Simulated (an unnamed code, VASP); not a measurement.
# AlGa8N9 (Al0.1Ga0.9N, wurtzite) in two plane-wave programs, part 2 of 2

Aim: how closely do two programs agree when they are given the same cell, functional and k mesh? The cell is invented: As first built, before any earlier steps moved the atoms or strained the cell (in the runner's words): 3x3x2 conventional cells of the GaN type (72 atoms: 36 N, 4 Al, 32 Ga); Ga/Al share their sites, the best of 600 random draws by like-pair counts in two shells; start lattice by linear mixing of the end members' cells; atoms moved at random by 0.02 A. It may not be a known or stable phase. Of the first pair: The structure shown is the start of the unnamed-code relaxation below; VASP solves that cell, so the two are compared at the walk's first step.

VASP 6.6.1 and the unnamed code.

So far: The structure; the unnamed code: relaxation, PBEsol.

## Step 3: VASP: single point, PBEsol, start cell, pair 1

Level of this step: PBEsol; plane waves and PAW (N, Al, Ga_d); invented cell (VASP).

The same cell, functional and mesh now go to VASP, with its own data sets.

Lines of VASP's logs that name or quote its potential files are left out.

Contents of INCAR:

```
SYSTEM = AlGa8N9
PREC = Accurate
ENCUT = 520
EDIFF = 1E-06
NELM = 120
ISMEAR = 0
SIGMA = 0.01
LREAL = Auto
ALGO = Normal
GGA = PS
NBANDS = 360
LORBIT = 11
LWAVE = .FALSE.
LCHARG = .FALSE.
ISIF = 2
LASPH = .TRUE.
GGA_COMPAT = .FALSE.
EFERMI = MIDGAP
KPAR = 8
```

Contents of POSCAR:

```
AlGa8N9
1.0
    9.5199000000      0.0000000000      0.0000000000
   -4.7599500000      8.2444800000      0.0000000000
    0.0000000000      0.0000000000     10.2950000000
N Al Ga
36 4 32
Direct
    0.1111643014      0.2218454044      0.1882467217
    0.2217586526      0.1095642175      0.4372899466
    0.1123050958      0.2236648036      0.6841185041
    0.2207418257      0.1108499263      0.9361826129
    0.1131713985      0.5561781944      0.1849247207
    0.2228256102      0.4417015991      0.4376784847
    0.1120569849      0.5568695661      0.6863525983
    0.2212055431      0.4450371643      0.9358523555
    0.1101253695      0.8901107165      0.1834191355
    0.2231670470      0.7751610775      0.4391355027
    0.1097490962      0.8875514283      0.6843224866
    0.2216457181      0.7734629716      0.9355220981
    0.4399452253      0.2163750776      0.1886644002
    0.5579054618      0.1115776859      0.4361826129
    0.4478737563      0.2223790949      0.6877610491
    0.5553090077      0.1097461574      0.9375716367
    0.4403809201      0.5556323746      0.1851287033
    0.5578180491      0.4445156032      0.4383389995
    0.4440350598      0.5574153858      0.6874307916
    0.5555413423      0.4453403975      0.9358523555
    0.4465712221      0.8857684172      0.1875182127
    0.5585327422      0.7811165774      0.4350752793
    0.4401807437      0.8873573591      0.6893831957
    0.5546970671      0.7778780469      0.9368916950
    0.7772424934      0.2212146794      0.1888683827
    0.8897755695      0.1162353478      0.4353181156
    0.7777564814      0.2225367761      0.6869256921
    0.8892074349      0.1148889924      0.9352501214
    0.7729582380      0.5586161893      0.1867217096
    0.8919155610      0.4472204433      0.4397863040
    0.7751553119      0.5522119042      0.6873725109
    0.8926802297      0.4479724616      0.9334239922
    0.7815735347      0.8934341523      0.1916172899
    0.8925608615      0.7764346569      0.4354929577
    0.7782095663      0.8897104487      0.6868285576
    0.8886373022      0.7791758850      0.9373093735
    0.2244989982      0.4481786601      0.7511704711
    0.4450904471      0.8943195932      0.5005536668
    0.5574798081      0.7765316915      0.7475764934
    0.8902998220      0.7759252251      0.7494317630
    0.1109662897      0.2239073902      0.0008159301
    0.2198328803      0.1088849752      0.2483438562
    0.1175808729      0.2241742354      0.4987275376
    0.2220866965      0.1106194690      0.7498105877
    0.1115682121      0.5549046150      0.9973190869
    0.2248375464      0.4492339117      0.2519378339
    0.1133387132      0.5563237463      0.5002914036
    0.1121776289      0.8908748642      0.0009033511
    0.2213047978      0.7769198300      0.2495386110
    0.1115555809      0.8901349752      0.4983292861
    0.2261702452      0.7811044481      0.7503836814
    0.4474126943      0.2199653586      0.9955512385
    0.5539773702      0.1108014089      0.2468285576
    0.4456901894      0.2194195389      0.4951918407
    0.5577411021      0.1084968367      0.7498591549
    0.4433371809      0.5515447912      0.9993977659
    0.5506041682      0.4438484901      0.2501408451
    0.4431164809      0.5556202453      0.4975910636
    0.5525172901      0.4452797508      0.7509470617
    0.4433668859      0.8865446941      0.9980864497
    0.5555813732      0.7776718483      0.2480135988
    0.7748029425      0.2230583372      0.0025157844
    0.8914707299      0.1105709517      0.2479553181
    0.7745246841      0.2167874748      0.4995046139
    0.8857501720      0.1090669151      0.7474890724
    0.7773085483      0.5507199969      0.9996697426
    0.8852446472      0.4421139963      0.2507916464
    0.7768191449      0.5536067769      0.5013404565
    0.8882740717      0.4446854138      0.7499368626
    0.7764412421      0.8887158438      0.9995628946
    0.8879678647      0.7759252251      0.2519086935
    0.7785599488      0.8878061442      0.5017289947
```

Contents of KPOINTS:

```
Automatic mesh
0
Gamma
2 2 2
0 0 0
```

Potentials, in the order of the species: N, Al and Ga_d (PBE family, release 64).

Command:

```sh
> mpirun -np 8 vasp_std
```

Numbers of over 12 decimals in the logs are rounded to 6 here.

Log:

```text
[banner, memory and clock lines left out]
running    8 mpi-ranks, on    1 nodes
[...]
|                                                                             |
|           W    W    AA    RRRRR   N    N  II  N    N   GGGG   !!!           |
|           W    W   A  A   R    R  NN   N  II  NN   N  G    G  !!!           |
|           W    W  A    A  R    R  N N  N  II  N N  N  G       !!!           |
|           W WW W  AAAAAA  RRRRR   N  N N  II  N  N N  G  GGG   !            |
|           WW  WW  A    A  R   R   N   NN  II  N   NN  G    G                |
|           W    W  A    A  R    R  N    N  II  N    N   GGGG   !!!           |
|                                                                             |
|     For optimal performance we recommend to set                             |
|       NCORE = 2 up to number-of-cores-per-socket                            |
|     NCORE specifies how many cores store one orbital (NPAR=cpu/NCORE).      |
|     This setting can greatly improve the performance of VASP for DFT.       |
[...]
|                                                                             |
|     You enforced a specific xc type in the INCAR file but a different       |
|     [... a line on the potential file left out ...]
|     I HOPE YOU KNOW WHAT YOU ARE DOING!                                     |
|                                                                             |

 LDA part: xc-table for (Slater+PW92), standard interpolation
 POSCAR, INCAR and KPOINTS ok, starting setup
[...]
entering main loop
       N       E                     dE             d eps       ncg     rms          rms(c)
DAV:   1     0.114379315565E+05    0.11438E+05   -0.21086E+05  5768   0.306E+03
DAV:   2     0.253880314755E+04   -0.88991E+04   -0.84632E+04  5760   0.885E+02
DAV:   3    -0.111860439631E+03   -0.26507E+04   -0.24755E+04  6856   0.319E+02
DAV:   4    -0.502469842645E+03   -0.39061E+03   -0.38006E+03  6592   0.123E+02
[...]
DAV:  20    -0.481607653019E+03    0.22812E-05   -0.30609E-06  4616   0.269E-02    0.882E-03
DAV:  21    -0.481607651242E+03    0.17772E-05   -0.68617E-06  6856   0.373E-02    0.408E-03
DAV:  22    -0.481607652087E+03   -0.84529E-06   -0.88888E-06  5664   0.116E-02
   1 F= -.48160765E+03 E0= -.48160765E+03  d E =0.000000E+00
```

OUTCAR, selected parts (step 3):

```text
 POSITION                                       TOTAL-FORCE (eV/Angst)
 -----------------------------------------------------------------------------------
      0.00230      1.82900      1.93800         0.138604      0.534732     -0.007893
      1.58960      0.90330      4.50190         0.330918      0.101015     -0.303062
      0.00450      1.84400      7.04300        -0.029868      0.690474      1.002487
      1.57380      0.91390      9.63800         0.291610      0.224262      0.345818
     -1.57000      4.58540      1.90380        -0.644186     -0.204799      0.411014
      0.01880      3.64160      4.50590        -0.102826      0.608590     -0.045035
     -1.58390      4.59110      7.06600         0.613944     -0.373690      0.748403
     -0.01250      3.66910      9.63460         0.408134     -0.162959     -0.492021
     -3.18850      7.33850      1.88830         0.273201     -0.462897      1.069006
     -1.56520      6.39080      4.52090         0.494246      1.023483     -0.100590
     -3.17990      7.31740      7.04510        -0.474677     -0.223805      0.877857
     -1.57160      6.37680      9.63120        -0.349565      0.784135      0.497553
      3.15830      1.78390      1.94230         0.110032      0.797912     -0.487843
      4.78010      0.91990      4.49050        -0.370012     -0.918273      0.129820
[...]
-----------------------------------------------------------------------------------
    total drift:                                0.010444      0.002834      0.052258

  FREE ENERGIE OF THE ION-ELECTRON SYSTEM (eV)
  ---------------------------------------------------
  free  energy   TOTEN  =      -481.6076520871 eV

  energy  without entropy=     -481.6076520871  energy(sigma->0) =     -481.60765209

[... 2 further parts left out ...]
[key lines of the parts left out:]
E-fermi :   6.4598
```

The run ends at a pressure of 1.01 GPa, with forces up to 2.0 eV/Å.

## Step 4: Differences

Known differences besides the potentials themselves: fixed occupations in the unnamed code, narrow Gaussian smearing in VASP; the cutoff is 420 eV in the unnamed code and 520 eV in VASP (PREC = Accurate, projectors in real space); the unnamed code makes its cores anew for this functional, VASP keeps those of its PBE data sets. Total energies have different zeros and are not compared.

Forces on 8 of the 72 atoms, those with the largest forces and the largest differences (eV/Å; atoms numbered as in POSCAR):

| atom | unnamed code x, y, z | VASP x, y, z |
| --- | --- | --- |
| N3 | -0.033, 0.691, 1.012 | -0.030, 0.690, 1.002 |
| N9 | 0.272, -0.468, 1.079 | 0.273, -0.463, 1.069 |
| N22 | -0.881, 0.015, 0.908 | -0.878, 0.014, 0.906 |
| N23 | 1.745, 0.022, -0.965 | 1.732, 0.020, -0.958 |
| N31 | -0.141, 1.124, 0.600 | -0.141, 1.120, 0.592 |
| N32 | -0.367, -0.672, 0.981 | -0.369, -0.666, 0.971 |
| N35 | 0.131, -1.161, 0.795 | 0.132, -1.151, 0.784 |
| Ga48 | -0.016, -0.447, -0.912 | -0.021, -0.446, -0.899 |

The forces differ by 5.0 meV/Å r.m.s., which is 1.0 % of the r.m.s. force of 0.487 eV/Å (both taken over all components).

## Step 5: unnamed code: relaxation, PBEsol

This run makes the geometry at which the two programs are then compared. The cell compared in this pair holds 811.29 Å³, against 808.02 Å³ for the pair before.

The structure compared here is the end of the unnamed-code relaxation.

This is the run of step 2 again, met here at its other cell.

## Step 6: VASP: single point, PBEsol, relaxed cell, pair 2

The same cell, functional and mesh now go to VASP, with its own data sets.

INCAR, as its differences from that of step 3:

```diff
@@ -2,3 +2,3 @@
 PREC = Accurate
-ENCUT = 520
+ENCUT = 600
 EDIFF = 1E-06
```

Contents of POSCAR:

```
AlGa8N9
1.0
    9.5230850000      0.0005210000      0.0002680000
   -4.7610910000      8.2468540000     -0.0000080000
    0.0002900000      0.0001570000     10.3299650000
N Al Ga
36 4 32
Direct
    0.1112800000      0.2223900000      0.1868700000
    0.2219300000      0.1107800000      0.4378400000
    0.1135700000      0.2269500000      0.6890300000
    0.2223800000      0.1109300000      0.9375400000
    0.1115600000      0.5557100000      0.1871000000
    0.2225900000      0.4444100000      0.4373000000
    0.1135900000      0.5529100000      0.6887400000
    0.2223100000      0.4443400000      0.9325400000
    0.1110300000      0.8883400000      0.1872000000
    0.2271800000      0.7801300000      0.4396700000
    0.1064200000      0.8862400000      0.6890600000
    0.2226800000      0.7778700000      0.9365300000
    0.4447300000      0.2220600000      0.1880500000
    0.5529800000      0.1057600000      0.4392100000
    0.4446400000      0.2222800000      0.6875100000
    0.5554700000      0.1106800000      0.9368200000
    0.4446200000      0.5560500000      0.1862900000
    0.5554900000      0.4448500000      0.4382400000
    0.4419600000      0.5579100000      0.6904000000
    0.5555800000      0.4442800000      0.9374600000
    0.4446200000      0.8884600000      0.1867300000
    0.5533500000      0.7799700000      0.4392400000
    0.4470200000      0.8862800000      0.6839400000
    0.5554700000      0.7779200000      0.9315700000
    0.7775900000      0.2219300000      0.1880000000
    0.8889600000      0.1103700000      0.4380500000
    0.7780500000      0.2221900000      0.6873400000
    0.8889000000      0.1109500000      0.9374000000
    0.7779400000      0.5557600000      0.1869700000
    0.8891600000      0.4446200000      0.4379200000
    0.7802600000      0.5602000000      0.6890900000
    0.8889900000      0.4442800000      0.9375400000
    0.7772500000      0.8882300000      0.1863400000
    0.8888600000      0.7779500000      0.4375700000
    0.7753700000      0.8837900000      0.6905300000
    0.8890700000      0.7777500000      0.9326200000
    0.2230700000      0.4449500000      0.7483500000
    0.4447100000      0.8885700000      0.4994100000
    0.5553000000      0.7774700000      0.7471400000
    0.8883900000      0.7778000000      0.7484700000
    0.1116300000      0.2230300000      0.9980100000
    0.2219800000      0.1108300000      0.2489300000
    0.1113600000      0.2224300000      0.4999500000
    0.2216200000      0.1108600000      0.7489600000
    0.1118600000      0.5553100000      0.9979600000
    0.2226200000      0.4445100000      0.2488400000
    0.1120100000      0.5559500000      0.4997900000
    0.1104700000      0.8881200000      0.9980500000
    0.2227200000      0.7778100000      0.2498300000
    0.1114100000      0.8884800000      0.4998500000
    0.2232300000      0.7774600000      0.7477300000
    0.4446700000      0.2219800000      0.9990600000
    0.5552900000      0.1102600000      0.2499000000
    0.4445800000      0.2214700000      0.4989300000
    0.5551900000      0.1094100000      0.7480800000
    0.4442200000      0.5563100000      0.9969600000
    0.5556400000      0.4448700000      0.2489200000
    0.4442900000      0.5563900000      0.5007000000
    0.5556200000      0.4457300000      0.7488500000
    0.4449700000      0.8882400000      0.9980200000
    0.5555400000      0.7776900000      0.2498100000
    0.7775900000      0.2219400000      0.9990100000
    0.8889500000      0.1105100000      0.2488700000
    0.7771000000      0.2214100000      0.4988900000
    0.8890100000      0.1101700000      0.7487900000
    0.7783100000      0.5563700000      0.9980700000
    0.8891500000      0.4446700000      0.2489000000
    0.7780300000      0.5558600000      0.5000600000
    0.8896900000      0.4450500000      0.7488800000
    0.7770000000      0.8877000000      0.9970100000
    0.8887700000      0.7777700000      0.2489500000
    0.7768900000      0.8881900000      0.5007200000
```

KPOINTS is that of step 3.

Command:

```sh
> mpirun -np 8 vasp_std
```

Log:

```text
[banner, memory and clock lines left out]
running    8 mpi-ranks, on    1 nodes
[...]
[... a notice as in an earlier step ...]

 [... a notice as in an earlier step ...]

|                                                                             |
|           W    W    AA    RRRRR   N    N  II  N    N   GGGG   !!!           |
|           W    W   A  A   R    R  NN   N  II  NN   N  G    G  !!!           |
|           W    W  A    A  R    R  N N  N  II  N N  N  G       !!!           |
|           W WW W  AAAAAA  RRRRR   N  N N  II  N  N N  G  GGG   !            |
|           WW  WW  A    A  R   R   N   NN  II  N   NN  G    G                |
|           W    W  A    A  R    R  N    N  II  N    N   GGGG   !!!           |
|                                                                             |
|     Inconsistent Bravais lattice types found for crystalline and            |
|     reciprocal lattice:                                                     |
|                                                                             |
[...]
|                                                                             |
|     Suggested SOLUTIONS:                                                    |
|      ) Refine the lattice parameters of your structure,                     |
|      ) and/or try changing SYMPREC.                                         |
|                                                                             |

 LDA part: xc-table for (Slater+PW92), standard interpolation
 POSCAR, INCAR and KPOINTS ok, starting setup
[...]
entering main loop
       N       E                     dE             d eps       ncg     rms          rms(c)
DAV:   1     0.123924530067E+05    0.12392E+05   -0.22736E+05  5800   0.333E+03
DAV:   2     0.281714847306E+04   -0.95753E+04   -0.90827E+04  5760   0.981E+02
DAV:   3    -0.407053403679E+02   -0.28579E+04   -0.26692E+04  6792   0.346E+02
DAV:   4    -0.489152615195E+03   -0.44845E+03   -0.43586E+03  6128   0.135E+02
[...]
DAV:  17    -0.482792364878E+03    0.61237E-06   -0.11264E-04  9096   0.592E-02    0.566E-03
DAV:  18    -0.482792367546E+03   -0.26678E-05   -0.28671E-05  6984   0.172E-02    0.505E-03
DAV:  19    -0.482792367669E+03   -0.12289E-06   -0.12353E-06  3760   0.129E-02
   1 F= -.48279237E+03 E0= -.48279237E+03  d E =0.000000E+00
```

OUTCAR, selected parts (step 6):

```text
 POSITION                                       TOTAL-FORCE (eV/Angst)
 -----------------------------------------------------------------------------------
      0.00096      1.83411      1.93039         0.000256      0.001072      0.002680
      1.58615      0.91377      4.52293        -0.001255      0.000250      0.001689
      0.00121      1.87179      7.11768         0.001262     -0.008219     -0.002409
      1.58987      0.91509      9.68481        -0.000231      0.000019      0.000829
     -1.58334      4.58295      1.93276         0.001263     -0.000330      0.003311
      0.00399      3.66517      4.51735         0.000152      0.000468      0.002468
     -1.55053      4.55994      7.11469        -0.007524      0.003851     -0.003180
      0.00180      3.66467      9.63316        -0.000478      0.000849      0.010867
     -3.17207      7.32610      1.93379        -0.000547     -0.000526      0.003463
     -1.55069      6.43381      4.54183        -0.008378     -0.004699     -0.001620
     -3.20582      7.30886      7.11799         0.005825      0.004721     -0.003398
     -1.58264      6.41524      9.67438         0.001693      0.000082      0.001876
      3.17801      1.83156      1.94267        -0.000919      0.000381      0.002542
      4.76267      0.87254      4.53717         0.000107      0.009513     -0.002432
[...]
-----------------------------------------------------------------------------------
    total drift:                                0.002548      0.001544     -0.020107

  FREE ENERGIE OF THE ION-ELECTRON SYSTEM (eV)
  ---------------------------------------------------
  free  energy   TOTEN  =      -482.7923676686 eV

  energy  without entropy=     -482.7923676686  energy(sigma->0) =     -482.79236767
```

The run ends at a pressure of -0.36 GPa, with forces up to 0.012 eV/Å.

## Step 7: Differences

What differs besides the data sets and the points named for the pairs above, as far as they apply: the cutoff is 420 eV in the unnamed code and 600 eV in VASP (PREC = Accurate, projectors in real space). Total energies have different zeros and are not compared.

Compared:

| quantity | unnamed code | VASP | difference |
| --- | --- | --- | --- |
| pressure (GPa) | 0.02 | -0.36 | +0.38 |
| gap on the k mesh (eV) | 2.094 | 2.112 | -0.019 |

The largest component of a force difference here is 11 meV/Å. A gap on the mesh is an upper bound, since the band edges may lie between its points.

## Step 8: What came out

* r.m.s. force difference (single point, PBEsol, start cell, pair 1): 1.0 % of the r.m.s. force
* difference in gap on the k mesh (single point, PBEsol, relaxed cell, pair 2): -0.019 eV

What this shows: The r.m.s. force difference is 1.0 % of the r.m.s. force (single point, PBEsol, start cell, pair 1), within the 3 % picked in this series as the mark of a large difference. How closely two codes agree says nothing of how well the functional describes the real material.

[Lines on the potential files, build, host, timing and source positions are cut from VASP's logs without a mark.]

[Logs are printed without paths, hosts, clocks, repeated set-up lines and the standing remarks that a program may print on its own settings, such as how far it seeks lower states.]

[Hosts, paths, dates, database ids (printed as entryN), source tags and the programs' standing remarks are cut or masked in the printed files.]

[VASP runs that did not converge can be left out without a line of their own.]
